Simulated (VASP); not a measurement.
# SbAs (C2) in VASP: single point with r2SCAN

Aim: the single point of SbAs with r2SCAN.

Everything below comes from runs of VASP 6.6.1. Logs are shortened: lines on timing, memory, paths and dates and some standing lists are left out, and cuts for length are marked.

## (1) The cell of the first run

It takes space group C2 (No. 5, monoclinic). Conventional cell: a = 6.972 Å, b = 4.025 Å, c = 4.295 Å, α = 90.00°, β = 122.76°, γ = 90.00°. Within 3.7 Å of Sb (site symmetry 2) lie 6 As at 2.77 to 3.13 Å. As (site symmetry 2) has 6 Sb at 2.77 to 3.13 Å within 3.7 Å.

## (2) Single point, r2SCAN (all Sb atoms moved +0.263 Å, as atom 1 along Cartesian [1 0 0])

Input file POSCAR:

```
SbAs
1.0
    2.0127488605      1.1620610964      3.6123300000
   -2.0127488605      1.1620610964      3.6123300000
    0.0000000000     -2.3241221929      3.6123300000
Sb As
1 1
Direct
    0.5652093277      0.4347906723      0.5000000000
    0.0000000000      0.0000000000      0.0000000000
```

Input file INCAR.step1:

```
ALGO     = Normal         # electronic algorithm
EDIFF    = 1E-4           # SCF threshold, eV
ENCUT    = 520            # plane-wave cutoff, eV
GGA      = PE             # functional
ISMEAR   = 0              # smearing method
LASPH    = True           # aspherical terms in the spheres
LCHARG   = False          # write CHGCAR
LREAL    = False          # projectors in reciprocal space
LWAVE    = True           # write WAVECAR
NBANDS   = 12             # bands
NELM     = 100            # most SCF steps
PREC     = Accurate       # precision mode
SIGMA    = 0.15           # smearing width, eV
```

Input file INCAR.step2:

```
ALGO     = Normal         # electronic algorithm
EDIFF    = 1E-6           # SCF threshold, eV
ENCUT    = 520            # plane-wave cutoff, eV
ISIF     = 2              # what is computed and relaxed
ISMEAR   = 0              # smearing method
ISTART   = 1            
LASPH    = True           # aspherical terms in the spheres
LCHARG   = False          # write CHGCAR
LMIXTAU  = True         
LREAL    = False          # projectors in reciprocal space
LWAVE    = False          # write WAVECAR
METAGGA  = R2SCAN         # meta-GGA
NBANDS   = 12             # bands
NELM     = 100            # most SCF steps
PREC     = Accurate       # precision mode
SIGMA    = 0.15           # smearing width, eV
```

Input file KPOINTS:

```
k-points
0
Gamma
  12 12 12
```

Potentials or basis: VASP PAW PBE potentials, release 64 (Sb, As).

Run with:

```sh
cat potpaw_PBE.64/Sb/POTCAR potpaw_PBE.64/As/POTCAR > POTCAR
cp INCAR.step1 INCAR
mpirun -np 1 vasp_std > vasp.out
cp INCAR.step2 INCAR
mpirun -np 1 vasp_std > vasp.out
```

OUTCAR:

```text
EDIFF = 1E-6
   ENCUT = 520
   ISIF = 2
   ISMEAR = 0
   ISTART = 1
   LASPH = True
   LREAL = False
   METAGGA = R2SCAN
   NELM = 100
   PREC = Accurate

 ion  position               nearest neighbor table
   1  0.565  0.435  0.500-   2 2.77   2 2.77   2 2.96   2 2.96   2 3.13   2 3.13
   2  0.000  0.000  0.000-   1 2.77   1 2.77   1 2.96   1 2.96   1 3.13   1 3.13

  LATTYP: Found a trigonal (rhomboedric) cell.
 ALAT       =     4.2954012614
 COS(alpha) =     0.5608613182

  Lattice vectors:

 A1 = (   2.0127488605,   1.1620610964,   3.6123300000)
 A2 = (  -2.0127488605,   1.1620610964,   3.6123300000)
 A3 = (   0.0000000000,  -2.3241221929,   3.6123300000)

Analysis of symmetry for initial positions (statically):
=====================================================================
 Subroutine PRICEL returns:
 Original cell was already a primitive cell.

 Routine SETGRP: Setting up the symmetry group for a
 trigonal (rhombohedral) supercell.

 Subroutine GETGRP returns: Found  2 space group operations
 (whereof  2 operations were pure point group operations)
 out of a pool of 12 trial point group operations.

The static configuration has the point symmetry C_2 .

Analysis of symmetry for dynamics (positions and initial velocities):
=====================================================================
 Subroutine PRICEL returns:
 Original cell was already a primitive cell.

 Routine SETGRP: Setting up the symmetry group for a
 trigonal (rhombohedral) supercell.

 Subroutine GETGRP returns: Found  2 space group operations
 (whereof  2 operations were pure point group operations)
 out of a pool of 12 trial point group operations.

The dynamic configuration has the point symmetry C_2 .

 Subroutine INISYM returns: Found  2 space group operations
 (whereof  2 operations are pure point group operations),
 and found     1 'primitive' translations

----------------------------------------------------------------------------------------

                                     Primitive cell

  volume of cell :      50.6941

  direct lattice vectors                    reciprocal lattice vectors
     2.012748860  1.162061096  3.612330000     0.248416486  0.143423325  0.092276545
    -2.012748860  1.162061096  3.612330000    -0.248416486  0.143423325  0.092276545
     0.000000000 -2.324122193  3.612330000     0.000000000 -0.286846651  0.092276545

  length of vectors
     4.295401261  4.295401261  4.295401261     0.301323683  0.301323683  0.301323683

  position of ions in fractional coordinates (direct lattice)
     0.565209328  0.434790672  0.500000000
     0.000000000  0.000000000  0.000000000

  ion indices of the primitive-cell ions
   primitive index   ion index
                 1           1
                 2           2

----------------------------------------------------------------------------------------

 KPOINTS: k-points

Automatic generation of k-mesh.
 Grid dimensions read from file:
 generate k-points for:   12   12   12

 Generating k-lattice:

  Cartesian coordinates                     Fractional coordinates (reciprocal lattice)
     0.020701374  0.011951944  0.007689712     0.083333333  0.000000000  0.000000000
    -0.020701374  0.011951944  0.007689712     0.000000000  0.083333333  0.000000000
     0.000000000 -0.023903888  0.007689712     0.000000000  0.000000000  0.083333333

  Length of vectors
     0.025110307  0.025110307  0.025110307

  Shift w.r.t. Gamma in fractional coordinates (k-lattice)
     0.000000000  0.000000000  0.000000000

 Subroutine IBZKPT returns following result:
 ===========================================

 Found    476 irreducible k-points:

 Following reciprocal coordinates:
            Coordinates               Weight
  0.000000  0.000000  0.000000      1.000000
  0.083333 -0.000000  0.000000      4.000000
  0.000000  0.000000  0.083333      2.000000
  0.166667  0.000000  0.000000      4.000000
 -0.000000 -0.000000  0.166667      2.000000
  0.250000  0.000000  0.000000      4.000000
[... 16 lines left out ...]
 -0.333333 -0.000000 -0.083333      4.000000
  0.083333  0.000000  0.333333      4.000000
 [... further k-points ...]
   k-points           NKPTS =    476   k-points in BZ     NKDIM =    476   number of bands    NBANDS=     12
   number of dos      NEDOS =    301   number of ions     NIONS =      2
   total plane-waves  NPLWV =  32768
   dimension x,y,z NGX =    32 NGY =   32 NGZ =   32
   dimension x,y,z NGXF=    64 NGYF=   64 NGZF=   64
   ions per type =               1   1
   NGX,Y,Z   is equivalent  to a cutoff of  12.39, 12.39, 12.39 a.u.
   NGXF,Y,Z  is equivalent  to a cutoff of  24.77, 24.77, 24.77 a.u.
 SYSTEM =  unknown system
   PREC   = accura    normal or accurate (medium, high low for compatibility)
   ISTART =      1    job   : 0-new  1-cont  2-samecut
   ICHARG =      0    charge: 1-file 2-atom 10-const
   ISPIN  =      1    spin polarized calculation?
   LNONCOLLINEAR =      F non collinear calculations
   LSORBIT =      F    spin-orbit coupling
   LASPH  =      T    aspherical Exc in radial PAW
   ENCUT  =  520.0 eV  38.22 Ry    6.18 a.u.   7.99  7.99  7.99*2*pi/ulx,y,z
   NELM   =    100;   NELMIN=  2; NELMDL=  0     # of ELM steps
   EDIFF  = 0.1E-05   stopping-criterion for ELM
   LREAL  =      F    real-space projection
   EDIFFG = 0.1E-04   stopping-criterion for IOM
   NSW    =      0    number of steps for IOM
   IBRION =     -1    ionic relax: 0-MD 1-quasi-New 2-CG
   NFREE  =      0    steps in history (QN), initial steepest desc. (CG)
   ISIF   =      2    stress and relaxation
   ISYM   =      2    0-nonsym 1-usesym 2-fastsym
   POTIM  = 0.5000    time-step for ionic-motion
   TEBEG  =    0.0;   TEEND  =   0.0 temperature during run
   PSTRESS=    0.0 pullay stress
   NELECT =      10.0000    total number of electrons
   NUPDOWN=      -1.0000    fix difference up-down
   EMIN   =  10.00;   EMAX   =-10.00  energy-range for DOS
   EFERMI =   0.00;   METHOD = LEGACY
   ISMEAR =     0;   SIGMA  =   0.15  broadening in eV -4-tet -1-fermi 0-gaus
   EFERMI_NEDOS =   21; number of points for ismear=-14 and -15
   IALGO  =     38    algorithm
   IMIX   =      4    mixing-type and parameters
     AMIX     =   0.40;   BMIX     =  1.00
     AMIX_MAG =   1.60;   BMIX_MAG =  1.00
  volume/ion in A,a.u.               =      25.35       171.05
  Fermi-wavevector in a.u.,A,eV,Ry     =   0.952992  1.800893 12.356717  0.908193
  Thomas-Fermi vector in A             =   2.081606
   LORBIT       =      0    0 simple, 1 ext, 2 COOP (PROOUT), +10 PAW based schemes
   METAGGA = R2SCAN    functional components
   LHFCALC =     F    Hartree Fock is set to
   AEXX    =    0.0000 exact exchange contribution
   IVDW    =     0    specifies the selected vdW correction
   LEPSILON=     F    determine dielectric tensor
   LRPA    =     F    only Hartree local field effects (RPA)
 non-spin polarized calculation
 Gauss-broadening in eV      SIGMA  =   0.15
  energy-cutoff  :      520.00
  volume of cell :       50.69
 maximum number of plane-waves:      1394
   NGX = 15   NGY = 15   NGZ = 15

 number of electron      10.0000000 magnetization

 Free energy of the ion-electron system (eV)
  ---------------------------------------------------
  ext. energy  EPLUGINS =         0.00000000
  ---------------------------------------------------
  free energy    TOTEN  =       -40.26194063 eV

  energy without entropy =      -40.25622446  energy(sigma->0) =      -40.25908254

 E-fermi :   6.2761     XC(G=0): -10.3212

 val. band max:        6.2579108525   @ k =   0.1667  -0.0833  -0.4167
 cond. band min:       6.2765639076   @ k =   0.0833   0.0833  -0.2500
 fundamental gap:      0.0186530551
 Fermi energy:         6.2761086353

 k-point     1 :       0.0000    0.0000    0.0000
  band No.  band energies     occupation
      1      -7.7677      2.00000
      2       1.1937      2.00000
      3       3.5008      2.00000
      4       4.8503      2.00000
      5       4.9184      2.00000
      6       9.5118      0.00000
      7       9.6367      0.00000
      8      10.5508      0.00000
      9      11.6141      0.00000
     10      12.8712      0.00000
     11      13.0316      0.00000
     12      14.4569      0.00000

 k-point     2 :       0.0833   -0.0000    0.0000
  band No.  band energies     occupation
      1      -7.6824      2.00000
      2       0.8450      2.00000
      3       3.5761      2.00000
      4       4.8593      2.00000
      5       4.9877      2.00000
      6       9.2381      0.00000
      7       9.3970      0.00000
      8      10.1237      0.00000
      9      11.7861      0.00000
     10      12.6431      0.00000
     11      12.9824      0.00000
     12      15.0228      0.00000

 k-point     3 :       0.0000    0.0000    0.0833
  band No.  band energies     occupation
      1      -7.6800      2.00000
      2       0.8112      2.00000
      3       3.6228      2.00000
      4       4.8999      2.00000
      5       4.9283      2.00000
      6       9.2584      0.00000
      7       9.3763      0.00000
      8      10.2007      0.00000
      9      11.8140      0.00000
     10      12.4727      0.00000
     11      13.0262      0.00000
     12      15.0453      0.00000
[... 286 lines left out ...]
 k-point    23 :      -0.3333   -0.0000   -0.0833
  band No.  band energies     occupation
      1      -6.6078      2.00000
      2      -1.7900      2.00000
      3       3.4330      2.00000
      4       4.4514      2.00000
      5       5.8678      1.99988
      6       6.7930      0.00000
      7       8.2521      0.00000
      8       8.7746      0.00000
      9      12.7758      0.00000
     10      13.8115      0.00000
     11      15.5743      0.00000
     12      18.1184      0.00000

 k-point    24 :       0.0833    0.0000    0.3333
  band No.  band energies     occupation
      1      -6.5582      2.00000
      2      -1.9603      2.00000
      3       3.5587      2.00000
      4       4.4871      2.00000
      5       5.5823      2.00000
      6       7.2316      0.00000
      7       8.1102      0.00000
      8       8.9328      0.00000
      9      12.7840      0.00000
     10      13.6804      0.00000
     11      15.5089      0.00000
     12      17.9954      0.00000

 [... further k-points ...]

------------------------ aborting loop because EDIFF is reached ----------------------------------------

  FORCE on cell =-STRESS in cart. coord.  units (eV):
  Direction    XX          YY          ZZ          XY          YZ          ZX
  --------------------------------------------------------------------------------------
  -------------------------------------------------------------------------------------
  Total        0.9665325     -0.1652924     -1.7929300      0.0000000     -0.0491181      0.0000000
  in kB       30.5470881     -5.2240381    -56.6652354      0.0000000     -1.5523703      0.0000000
  external PRESSURE =     -10.4473951 kB  Pullay stress =       0.0000000 kB

 VOLUME and BASIS-vectors are now :
 -----------------------------------------------------------------------------
  energy-cutoff  :      520.00
  volume of cell :       50.69
      direct lattice vectors                 reciprocal lattice vectors
     2.012748860  1.162061096  3.612330000     0.248416486  0.143423325  0.092276545
    -2.012748860  1.162061096  3.612330000    -0.248416486  0.143423325  0.092276545
     0.000000000 -2.324122193  3.612330000     0.000000000 -0.286846651  0.092276545

 POSITION                                       TOTAL-FORCE (eV/Angst)
 -----------------------------------------------------------------------------------
      0.26250     -0.00000      5.41850         0.153962     -0.000000     -0.000000
      0.00000      0.00000      0.00000        -0.153962      0.000000      0.000000
 -----------------------------------------------------------------------------------
    total drift:                               -0.000107      0.000000      0.000000

  FREE ENERGIE OF THE ION-ELECTRON SYSTEM (eV)
  ---------------------------------------------------
  free  energy   TOTEN  =       -40.2619406306 eV

  energy  without entropy=      -40.2562244560  energy(sigma->0) =      -40.25908254
```

It took 8.2 min on 1 thread of Intel Xeon 8259CL, shared host; peak memory 0.45 GiB.

What came out:

- Free energy: -40.2619 eV
- Pressure: -1.0 GPa
- Largest force: 0.154 eV/Å
- Band gap on the k mesh: zero (bands 5 and 6 overlap by 1.16 eV)

Forces in eV/Å, atoms in the order of the input:
```
Sb   0.154  0.000  0.000
As  -0.154  0.000  0.000
```

Caveat: the cell differs from its parent crystal (all Sb atoms moved +0.263 Å, as atom 1 along Cartesian [1 0 0]); the stress differs along the axes, from -6 to 3 GPa; the PAW data sets were made with another functional, which shifts forces and pressure a little; spin-orbit coupling is left out, which moves the levels of the heavy elements.
